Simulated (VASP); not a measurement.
**CeSi2Pd2: single point with PBE**

CeSi2Pd2:

```
Ce Pd Si
1.0
    -2.11782    2.11782    4.95309
     2.11782   -2.11782    4.95309
     2.11782    2.11782   -4.95309
Ce Pd Si
1 2 2
Direct
  0.00000 0.00000 0.00000
  0.75000 0.25000 0.50000
  0.25000 0.75000 0.50000
  0.38090 0.38090 0.00000
  0.61910 0.61910 0.00000
```

The cell is a database's computed one.

```json
{
 "Program": "VASP 6.6.1",
 "Task": "single point",
 "Functional": "PBE",
 "Potentials or basis": "VASP PAW PBE potentials, release 64 (Ce, Pd, Si)",
 "Cutoff": "520 eV",
 "k mesh": "9 × 9 × 9",
 "Occupations": "gaussian, width 0.011 eV",
 "Spin": "collinear spin, ferromagnetic start",
 "Starting moments": "[1.0, 0.0, 0.0, 0.0, 0.0] μB",
 "Further INCAR settings": "ALGO = Normal; EDIFF = 1e-07; NBANDS = 32"
}
```

- Pressure: 0.1 GPa
- Largest force: 0.110 eV/Å
- Band gap on the k mesh: none (metal or under the smearing width)
- Net moment: 0.58 μB per cell
- Site moments: Ce +0.55; Pd -0.01; Si -0.00 μB
- Valence electrons inside the program's atomic spheres: Ce 9.55; Pd 9.67; Si 1.62

Forces in eV/Å, atoms in the order of the input:
```
Ce   0.000  0.000  0.000
Pd   0.000  0.000  0.000
Pd   0.000  0.000  0.000
Si   0.000  0.000  0.110
Si   0.000  0.000 -0.110
```

Stress tensor (GPa, compression positive):
```
-0.19  0.00  0.00
 0.00 -0.19  0.00
 0.00  0.00  0.79
```

Levels at points of the mesh, in eV from the Fermi level:
Spin up:
| k point | band 16 | band 17 | band 18 | band 19 | band 20 | band 21 | band 22 | band 23 | band 24 | band 25 |
| --- | --- | --- | --- | --- | --- | --- | --- | --- | --- | --- |
| (0.00, 0.00, 0.00) | -2.23 | -1.33 | -1.24 | -1.24 | -0.57 | -0.17 | -0.17 | 0.14 | 0.36 | 0.39 |
Spin down:
```tsv
k point	band 18	band 19	band 20	band 21	band 22	band 23
(0.00, 0.00, 0.00)	-1.20	-1.20	-0.48	0.16	0.16	0.58
```

Wall time 17 min on 1 thread of Intel(R) Xeon(R) Platinum 8559C (Emerald Rapids), with other jobs on the host, peak memory 0.66 GiB.

Caveat: the magnetic or orbital state may not be the lowest; spin-orbit coupling is left out, which moves the levels of the heavy elements; without U or exact exchange the f levels are misplaced, which can shift volumes. The state reached can hang on the start; a lower one may exist.
